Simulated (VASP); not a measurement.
# KTaO₃: convergence, relaxation of the cell

KTaO₃, P1 (no. 1), 5 atoms in the cell. PBE, relaxation of the cell; PAW potentials Ta_pv, K_sv, O (PBE set). VASP 6.6.1.

Wanted: cell lengths a, b, c within 0.2 %; volume within 0.4 %.

Cell lengths a, b, c: deviations are given in % of the longest one.

The series start from Relaxations run in a row: 2; Cutoff ENCUT (eV): 550; Force threshold EDIFFG (eV/Å): -0.01; Relaxation method: conjugate gradient, POTIM 0.5; Precision mode: Accurate. Each series keeps the choices made before it, and each single choice may use up half of a tolerance. Times cover all steps of a run.

## Relaxations run in a row

| Relaxations run in a row | Cell lengths a, b, c, largest deviation against the largest value | Volume (Å³/atom) | Time (s) |
|---|---|---|---|
| 1 | 0 % | 13.11 | 150 |
| 2 | 0 % | 13.11 | 153 |
| 3 (reference) | 0 % | 13.11 | 161 |

Chosen: 1, the loosest value from which every tighter one stays within half of the tolerance.

## Cutoff ENCUT (eV)

| Cutoff ENCUT (eV) | Cell lengths a, b, c, largest deviation against the largest value | Volume (Å³/atom) | Time (s) |
|---|---|---|---|
| 350 | 1.8 % | 12.52 | 77 |
| 400 | 0.84 % | 12.89 | 60 |
| 450 | 0.2 % | 13.07 | 114 |
| 500 | 0.031 % | 13.12 | 131 |
| 550 | 0.073 % | 13.11 | 150 |
| 600 | 0.1 % | 13.1 | 192 |
| 700 | 0.064 % | 13.11 | 211 |
| 800 (reference) | 0 % | 13.12 | 252 |

Chosen: 700.

## Force threshold EDIFFG (eV/Å)

| Force threshold EDIFFG (eV/Å) | Cell lengths a, b, c, largest deviation against the largest value | Volume (Å³/atom) | Time (s) |
|---|---|---|---|
| -0.05 | 0.33 % | 13.06 | 92 |
| -0.02 | 0.17 % | 13.1 | 184 |
| -0.01 | 0.25 % | 13.11 | 211 |
| -0.005 | 0.23 % | 13.11 | 226 |
| -0.002 (reference) | 0 % | 13.11 | 380 |

Chosen: -0.002; the next looser run is off by more than half of the tolerance, so convergence isn't shown beyond this value.

## Relaxation method

| Relaxation method | Cell lengths a, b, c, largest deviation against the largest value | Volume (Å³/atom) | Time (s) |
|---|---|---|---|
| conjugate gradient, POTIM 0.5 | 0 % | 13.11 | 380 |
| conjugate gradient, POTIM 0.2 | 0.034 % | 13.11 | 399 |
| conjugate gradient, POTIM 1.0 | 0.035 % | 13.11 | 396 |
| quasi-Newton, POTIM 0.5 | no result | no result | 367 |
| quasi-Newton, POTIM 0.5, at least 5 electronic steps | 0.1 % | 13.11 | 325 |
| velocity quench, POTIM 0.1 | 0.15 % | 13.11 | 257 |

Chosen: conjugate gradient, POTIM 0.5; no other choice that stays within half of the tolerance saves 30 % of the time.

## Precision mode

| Precision mode | Cell lengths a, b, c, largest deviation against the largest value | Volume (Å³/atom) | Time (s) |
|---|---|---|---|
| Accurate | 0 % | 13.11 | 380 |
| Normal | 0.026 % | 13.11 | 242 |
| High | 0.043 % | 13.11 | 321 |

Chosen: Normal, the fastest of those that stay within half of the tolerance.

## All choices together

| Input | Cell lengths a, b, c, largest deviation against the largest value | Volume (Å³/atom) | Time (s) |
|---|---|---|---|
| the program's own cutoff and thresholds (naive) | 0.98 % | 12.8 | 24 |
| chosen settings | 0.068 % | 13.11 | 242 |
| reference settings throughout | 0 % | 13.12 | 523 |

The chosen settings stay within the tolerance of the reference run, but the reference itself isn't shown to be converged in: Force threshold EDIFFG (eV/Å).

Values of the reference run: Cell lengths a, b, c: 4.035, 4.038, 4.027 Å.

## The input

INCAR.step1:
```
SYSTEM = KTaO3
PREC = Normal ; ENCUT = 700
EDIFF = 1E-7 ; ISMEAR = 0
SIGMA = 0.05 ; LREAL = .False.
LASPH = .True. ; NELM = 100
ALGO = Normal ; LWAVE = .False.
LCHARG = .False. ; IBRION = 2
NSW = 80 ; ISIF = 3
EDIFFG = -0.002 ; POTIM = 0.5
ISYM = 0 ; KPAR = 8
```

INCAR.step2, as INCAR.step1 but for:
```
- IBRION = 2
- NSW = 80
- ISIF = 3
- EDIFFG = -0.002
- POTIM = 0.5
+ NSW = 0
+ ISIF = 2
```

KPOINTS:
```
k-points
0
Gamma
  5 5 5
```

POSCAR.step1:
```
KTaO3
1.0
    4.0833860000     -0.0117490000     -0.0050390000
   -0.0117490000      4.1107020000      0.0250700000
   -0.0050390000      0.0250700000      4.0843120000
Ta K O
1 1 3
Direct
    0.0063660000      0.0033600000      0.0007750000
    0.4920460000      0.5040880000      0.5017820000
   -0.0012990000      0.0012720000      0.5010720000
    0.0059190000      0.4964710000      0.0026540000
    0.4969680000     -0.0051910000     -0.0062820000
```

POSCAR.step2:
```
KTaO3
1.0
    4.0341165166      0.0011619311      0.0005234611
    0.0011255352      4.0351004636      0.0013000743
    0.0005136636      0.0012388741      4.0264116182
Ta K O
1 1 3
Direct
    0.0092556581      0.0095615562      0.0053903584
    0.5035616998      0.5037473884      0.5020538409
    0.9958921671      0.9956767761      0.4972073694
    0.9961063038      0.4949829570      0.9976497651
    0.4951841712      0.9960313223      0.9976996663
```

Commands (each step's output is kept before the next begins):
```
cat potpaw_PBE.64/Ta_pv/POTCAR potpaw_PBE.64/K_sv/POTCAR potpaw_PBE.64/O/POTCAR > POTCAR
cp INCAR.step1 INCAR
cp POSCAR.step1 POSCAR
mpirun -np 8 vasp_std > vasp.out
# POSCAR: the CONTCAR of the step before
cp INCAR.step2 INCAR
cp POSCAR.step2 POSCAR
mpirun -np 8 vasp_std > vasp.out
```

Limits: the start was distorted on purpose (volume up by 6 %, random strain, atoms moved at random), so the space group given is the start's and not the crystal's.

The chosen input took VASP 6.6.1 242 s on 8 cores (AMD EPYC 9R45 (Zen 5)), a shared host.

## An input that fails: cell relaxed at a low cutoff (with PREC = Low)

It runs to its end, but against the unchanged starting input it is off by 2.3 % in the cell lengths a, b, c, 6.1 % in the volume.

Changes against the starting input:
```
(all steps)
- PREC = Accurate
- ENCUT = 550
+ PREC = Low
+ ENCUT = 350
```
